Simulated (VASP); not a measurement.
# InBi (P4/nmm) in VASP: single point with PBE+D3(BJ)

Aim: the single point of InBi with PBE+D3(BJ).

Program: VASP 6.6.1. These are calculated values, not measurements. Logs are shortened: lines on timing, memory, paths and dates and some standing lists are left out, and cuts for length are marked.

### Step 1. The structure

Symmetry: P4/nmm, No. 129, tetragonal system. Conventional cell: a = 4.910 Å, b = 4.910 Å, c = 4.878 Å, α = 90.00°, β = 90.00°, γ = 90.00°. Around In (site symmetry -4m2) lie 4 Bi at 3.14 Å and 4 In at 3.47 Å. Bi (site symmetry 4mm) is surrounded by 4 In at 3.14 Å and 4 Bi at 3.60 Å.

### Step 2. Single point, PBE+D3(BJ)

INCAR

```
SYSTEM = InBi
ALGO     = Fast           ! electronic algorithm
EDIFF    = 1E-7           ! SCF threshold, eV
ENCUT    = 520            ! plane-wave cutoff, eV
GGA      = PE             ! functional
ISIF     = 2              ! what is computed and relaxed
ISMEAR   = 0              ! smearing method
IVDW     = 12             ! dispersion correction
LASPH    = .True.         ! aspherical terms in the spheres
LCHARG   = .True.         ! write CHGCAR
LELF     = .True.         ! ELF
LREAL    = .False.        ! projectors in reciprocal space
LVHAR    = .True.       
LWAVE    = .False.        ! write WAVECAR
NBANDS   = 36             ! bands
NELM     = 100            ! most SCF steps
PREC     = Accurate       ! precision mode
SIGMA    = 0.1            ! smearing width, eV
```

KPOINTS

```
k-points
0
Gamma
  10 10 10
  0 0 0
```

POSCAR

```
InBi
1.0
    4.9099273194      0.0000000000      0.0000000000
    0.0000000000      4.9099273194      0.0000000000
    0.0000000000      0.0000000000      4.8775600444
In Bi
2 2
Direct
    0.0000000000      0.0000000000      0.0000000000
    0.5000000000      0.5000000000      0.0000000000
    0.0000000000      0.5000000000      0.4011275960
    0.5000000000      0.0000000000      0.5988724040
```

Potentials or basis: VASP PAW PBE potentials, release 64 (In_d, Bi_d).

Launch:

```console
cat potpaw_PBE.64/In_d/POTCAR potpaw_PBE.64/Bi_d/POTCAR > POTCAR
mpirun -np 1 vasp_std > vasp.out
```

OUTCAR:

```text
SYSTEM = InBi
   EDIFF = 1E-7
   ENCUT = 520
   GGA = PE
   ISIF = 2
   ISMEAR = 0
   IVDW = 12
   LASPH = .True.
   LREAL = .False.
   NELM = 100
   PREC = Accurate
 IVDW          = 12

 ion  position               nearest neighbor table
   1  0.000  0.000  0.000-   3 3.14   4 3.14   3 3.14   4 3.14   2 3.47   2 3.47   2 3.47   2 3.47
                             4 3.82   4 3.82   3 3.82   3 3.82
   2  0.500  0.500  0.000-   3 3.14   4 3.14   4 3.14   3 3.14   1 3.47   1 3.47   1 3.47   1 3.47
                             4 3.82   4 3.82   3 3.82   3 3.82
   3  0.000  0.500  0.401-   1 3.14   2 3.14   1 3.14   2 3.14   4 3.60   4 3.60   4 3.60   4 3.60
                             2 3.82   1 3.82   2 3.82   1 3.82
   4  0.500  0.000  0.599-   1 3.14   2 3.14   2 3.14   1 3.14   3 3.60   3 3.60   3 3.60   3 3.60
                             1 3.82   2 3.82   1 3.82   2 3.82

  LATTYP: Found a simple tetragonal cell.
 ALAT       =     4.9099273194
 C/A-ratio  =     0.9934077894

  Lattice vectors:

 A1 = (   4.9099273194,   0.0000000000,   0.0000000000)
 A2 = (   0.0000000000,   4.9099273194,   0.0000000000)
 A3 = (   0.0000000000,   0.0000000000,   4.8775600444)

Analysis of symmetry for initial positions (statically):
=====================================================================
 Subroutine PRICEL returns:
 Original cell was already a primitive cell.

 Routine SETGRP: Setting up the symmetry group for a
 simple tetragonal supercell.

 Subroutine GETGRP returns: Found 16 space group operations
 (whereof  8 operations were pure point group operations)
 out of a pool of 16 trial point group operations.

The static configuration has the point symmetry D_2d.
 The point group associated with its full space group is D_4h.

Analysis of symmetry for dynamics (positions and initial velocities):
=====================================================================
 Subroutine PRICEL returns:
 Original cell was already a primitive cell.

 Routine SETGRP: Setting up the symmetry group for a
 simple tetragonal supercell.

 Subroutine GETGRP returns: Found 16 space group operations
 (whereof  8 operations were pure point group operations)
 out of a pool of 16 trial point group operations.

The dynamic configuration has the point symmetry D_2d.
 The point group associated with its full space group is D_4h.

 Subroutine INISYM returns: Found 16 space group operations
 (whereof  8 operations are pure point group operations),
 and found     1 'primitive' translations

----------------------------------------------------------------------------------------

                                     Primitive cell

  volume of cell :     117.5852

  direct lattice vectors                    reciprocal lattice vectors
     4.909927319  0.000000000  0.000000000     0.203669003  0.000000000  0.000000000
     0.000000000  4.909927319  0.000000000     0.000000000  0.203669003  0.000000000
     0.000000000  0.000000000  4.877560044     0.000000000  0.000000000  0.205020541

  length of vectors
     4.909927319  4.909927319  4.877560044     0.203669003  0.203669003  0.205020541

  position of ions in fractional coordinates (direct lattice)
     0.000000000  0.000000000  0.000000000
     0.500000000  0.500000000  0.000000000
     0.000000000  0.500000000  0.401127596
     0.500000000  0.000000000  0.598872404

  ion indices of the primitive-cell ions
   primitive index   ion index
                 1           1
                 2           2
                 3           3
                 4           4

----------------------------------------------------------------------------------------

 KPOINTS: k-points

Automatic generation of k-mesh.
 Grid dimensions read from file:
 generate k-points for:   10   10   10

 Generating k-lattice:

  Cartesian coordinates                     Fractional coordinates (reciprocal lattice)
     0.020366900  0.000000000  0.000000000     0.100000000  0.000000000  0.000000000
     0.000000000  0.020366900  0.000000000     0.000000000  0.100000000  0.000000000
     0.000000000  0.000000000  0.020502054     0.000000000  0.000000000  0.100000000

  Length of vectors
     0.020366900  0.020366900  0.020502054

  Shift w.r.t. Gamma in fractional coordinates (k-lattice)
     0.000000000  0.000000000  0.000000000

 Subroutine IBZKPT returns following result:
 ===========================================

 Found    126 irreducible k-points:

 Following reciprocal coordinates:
            Coordinates               Weight
  0.000000  0.000000  0.000000      1.000000
  0.100000  0.000000  0.000000      4.000000
  0.200000  0.000000  0.000000      4.000000
  0.300000  0.000000  0.000000      4.000000
  0.400000  0.000000  0.000000      4.000000
  0.500000  0.000000  0.000000      2.000000
[... 16 lines left out ...]
  0.100000  0.000000  0.100000      8.000000
  0.200000  0.000000  0.100000      8.000000
 [... further k-points ...]
   k-points           NKPTS =    126   k-points in BZ     NKDIM =    126   number of bands    NBANDS=     36
   number of dos      NEDOS =    301   number of ions     NIONS =      4
   total plane-waves  NPLWV =  57600
   dimension x,y,z NGX =    40 NGY =   40 NGZ =   36
   dimension x,y,z NGXF=    80 NGYF=   80 NGZF=   72
   ions per type =               2   2
   NGX,Y,Z   is equivalent  to a cutoff of  13.54, 13.54, 12.27 a.u.
   NGXF,Y,Z  is equivalent  to a cutoff of  27.09, 27.09, 24.54 a.u.
 SYSTEM =  InBi
   PREC   = accura    normal or accurate (medium, high low for compatibility)
   ISTART =      0    job   : 0-new  1-cont  2-samecut
   ICHARG =      2    charge: 1-file 2-atom 10-const
   ISPIN  =      1    spin polarized calculation?
   LNONCOLLINEAR =      F non collinear calculations
   LSORBIT =      F    spin-orbit coupling
   LASPH  =      T    aspherical Exc in radial PAW
   ENCUT  =  520.0 eV  38.22 Ry    6.18 a.u.   9.13  9.13  9.07*2*pi/ulx,y,z
   NELM   =    100;   NELMIN=  2; NELMDL= -5     # of ELM steps
   EDIFF  = 0.1E-06   stopping-criterion for ELM
   LREAL  =      F    real-space projection
   EDIFFG = 0.1E-05   stopping-criterion for IOM
   NSW    =      0    number of steps for IOM
   IBRION =     -1    ionic relax: 0-MD 1-quasi-New 2-CG
   NFREE  =      0    steps in history (QN), initial steepest desc. (CG)
   ISIF   =      2    stress and relaxation
   ISYM   =      2    0-nonsym 1-usesym 2-fastsym
   POTIM  = 0.5000    time-step for ionic-motion
   TEBEG  =    0.0;   TEEND  =   0.0 temperature during run
   PSTRESS=    0.0 pullay stress
   NELECT =      56.0000    total number of electrons
   NUPDOWN=      -1.0000    fix difference up-down
   EMIN   =  10.00;   EMAX   =-10.00  energy-range for DOS
   EFERMI =   0.00;   METHOD = LEGACY
   ISMEAR =     0;   SIGMA  =   0.10  broadening in eV -4-tet -1-fermi 0-gaus
   EFERMI_NEDOS =   21; number of points for ismear=-14 and -15
   IALGO  =     68    algorithm
   IMIX   =      4    mixing-type and parameters
     AMIX     =   0.40;   BMIX     =  1.00
     AMIX_MAG =   1.60;   BMIX_MAG =  1.00
  volume/ion in A,a.u.               =      29.40       198.38
  Fermi-wavevector in a.u.,A,eV,Ry     =   1.278458  2.415936 22.238121  1.634456
  Thomas-Fermi vector in A             =   2.411000
   LORBIT       =      0    0 simple, 1 ext, 2 COOP (PROOUT), +10 PAW based schemes
   GGA     = PE    functional components
   LHFCALC =     F    Hartree Fock is set to
   AEXX    =    0.0000 exact exchange contribution
   IVDW    =    12    specifies the selected vdW correction
   LEPSILON=     F    determine dielectric tensor
   LRPA    =     F    only Hartree local field effects (RPA)
 non-spin polarized calculation
 RMM-DIIS sequential band-by-band and
 Gauss-broadening in eV      SIGMA  =   0.10
  energy-cutoff  :      520.00
  volume of cell :      117.59
 maximum number of plane-waves:      3190
 NGX is ok and might be reduce to    40
   NGX = 19   NGY = 19   NGZ = 19

 number of electron      55.9999972 magnetization

 Free energy of the ion-electron system (eV)
  ---------------------------------------------------
  ext. energy  EPLUGINS =         0.00000000
  ---------------------------------------------------
  free energy    TOTEN  =       -12.86515653 eV

  energy without entropy =      -12.86008592  energy(sigma->0) =      -12.86262122

 E-fermi :   7.2857     XC(G=0): -10.0898

 val. band max:        7.2792046186   @ k =   0.1000   0.1000   0.3000
 cond. band min:       7.3158446723   @ k =   0.5000   0.0000   0.5000
 fundamental gap:      0.0366400537
 Fermi energy:         7.2857166176

 k-point     1 :       0.0000    0.0000    0.0000
  band No.  band energies     occupation
      1     -15.4400      2.00000
      2     -15.4140      2.00000
      3     -15.3702      2.00000
      4     -15.3702      2.00000
      5     -15.3692      2.00000
      6     -15.3667      2.00000
[... 28 lines left out ...]
     35      13.3813      0.00000
     36      13.6156      0.00000

 k-point     2 :       0.1000    0.0000    0.0000
  band No.  band energies     occupation
      1     -15.4382      2.00000
      2     -15.4122      2.00000
      3     -15.3767      2.00000
      4     -15.3688      2.00000
      5     -15.3687      2.00000
      6     -15.3683      2.00000
[... 28 lines left out ...]
     35      13.0596      0.00000
     36      13.1600      0.00000

 k-point     3 :       0.2000    0.0000    0.0000
  band No.  band energies     occupation
      1     -15.4328      2.00000
      2     -15.4073      2.00000
      3     -15.3824      2.00000
      4     -15.3733      2.00000
      5     -15.3731      2.00000
      6     -15.3643      2.00000
[... 28 lines left out ...]
     35      12.9607      0.00000
     36      13.4694      0.00000
[... 742 lines left out ...]
 k-point    23 :       0.1000    0.0000    0.1000
  band No.  band energies     occupation
      1     -15.4381      2.00000
      2     -15.4121      2.00000
      3     -15.3766      2.00000
      4     -15.3688      2.00000
      5     -15.3687      2.00000
      6     -15.3682      2.00000
[... 28 lines left out ...]
     35      13.1007      0.00000
     36      13.4012      0.00000

 k-point    24 :       0.2000    0.0000    0.1000
  band No.  band energies     occupation
      1     -15.4327      2.00000
      2     -15.4072      2.00000
      3     -15.3823      2.00000
      4     -15.3733      2.00000
      5     -15.3731      2.00000
      6     -15.3643      2.00000
[... 28 lines left out ...]
     35      13.1118      0.00000
     36      13.1878      0.00000

 [... further k-points ...]

------------------------ aborting loop because EDIFF is reached ----------------------------------------

 Edisp (eV)   -1.64521

 E8    (eV) :    -0.8162

  FORCE on cell =-STRESS in cart. coord.  units (eV):
  Direction    XX          YY          ZZ          XY          YZ          ZX
  --------------------------------------------------------------------------------------
  -------------------------------------------------------------------------------------
  Total      -0.00065    -0.00065     0.03325     0.00000    -0.00000     0.00000
  in kB      -0.00885    -0.00885     0.45302     0.00000    -0.00000     0.00000
  external pressure =        0.15 kB  Pullay stress =        0.00 kB

 VOLUME and BASIS-vectors are now :
 -----------------------------------------------------------------------------
  energy-cutoff  :      520.00
  volume of cell :      117.59
      direct lattice vectors                 reciprocal lattice vectors
     4.909927319  0.000000000  0.000000000     0.203669003  0.000000000  0.000000000
     0.000000000  4.909927319  0.000000000     0.000000000  0.203669003  0.000000000
     0.000000000  0.000000000  4.877560044     0.000000000  0.000000000  0.205020541

 POSITION                                       TOTAL-FORCE (eV/Angst)
 -----------------------------------------------------------------------------------
      0.00000      0.00000      0.00000         0.000000      0.000000      0.000000
      2.45496      2.45496      0.00000        -0.000000      0.000000      0.000000
      0.00000      2.45496      1.95652         0.000000      0.000000      0.004773
      2.45496      0.00000      2.92104        -0.000000      0.000000     -0.004773
 -----------------------------------------------------------------------------------
    total drift:                               -0.000000     -0.000000     -0.000000

  FREE ENERGIE OF THE ION-ELECTRON SYSTEM (eV)
  ---------------------------------------------------
  free  energy   TOTEN  =       -14.5103662671 eV

  energy  without entropy=      -14.5052956596  energy(sigma->0) =      -14.50783096
```

It took 4.7 min on 1 thread of Intel Xeon 6975P-C (Granite Rapids), shared host; peak memory 0.55 GiB.

What came out:

```yaml
Free_energy: -14.5104 eV
Pressure: 0.0 GPa
Largest_force: 0.005 eV/Å
Band_gap_on_the_k_mesh: none (metal or under the smearing width)
Dispersion_energy_per_atom: -0.411 eV
```

Forces on the atoms (eV/Å):
```
In   0.000  0.000  0.000
In   0.000  0.000  0.000
Bi   0.000  0.000  0.005
Bi   0.000  0.000 -0.005
```

Levels at points of the mesh, in eV from the Fermi level:
| k point | band 26 | band 27 | band 28 | band 29 | band 30 | band 31 |
| --- | --- | --- | --- | --- | --- | --- |
| (0.00, 0.00, 0.00) | -2.64 | -2.33 | 0.76 | 1.22 | 1.22 | 3.02 |
| (0.50, 0.00, 0.00) | -1.96 | -1.67 | -1.67 | 1.18 | 1.18 | 2.87 |
| (0.50, 0.50, 0.00) | -1.17 | 0.23 | 0.23 | 0.42 | 0.42 | 0.58 |
| (0.00, 0.00, 0.50) | -2.00 | -1.11 | -1.11 | -0.94 | 0.99 | 2.70 |
| (0.50, 0.00, 0.50) | -1.26 | -0.84 | -0.84 | 0.03 | 0.03 | 1.84 |
| (0.50, 0.50, 0.50) | -4.29 | -3.77 | -3.77 | 4.31 | 4.31 | 5.69 |

Caveat: spin-orbit coupling is left out, which moves the levels of the heavy elements; pairwise dispersion overbinds metals, which lowers pressure and volume.
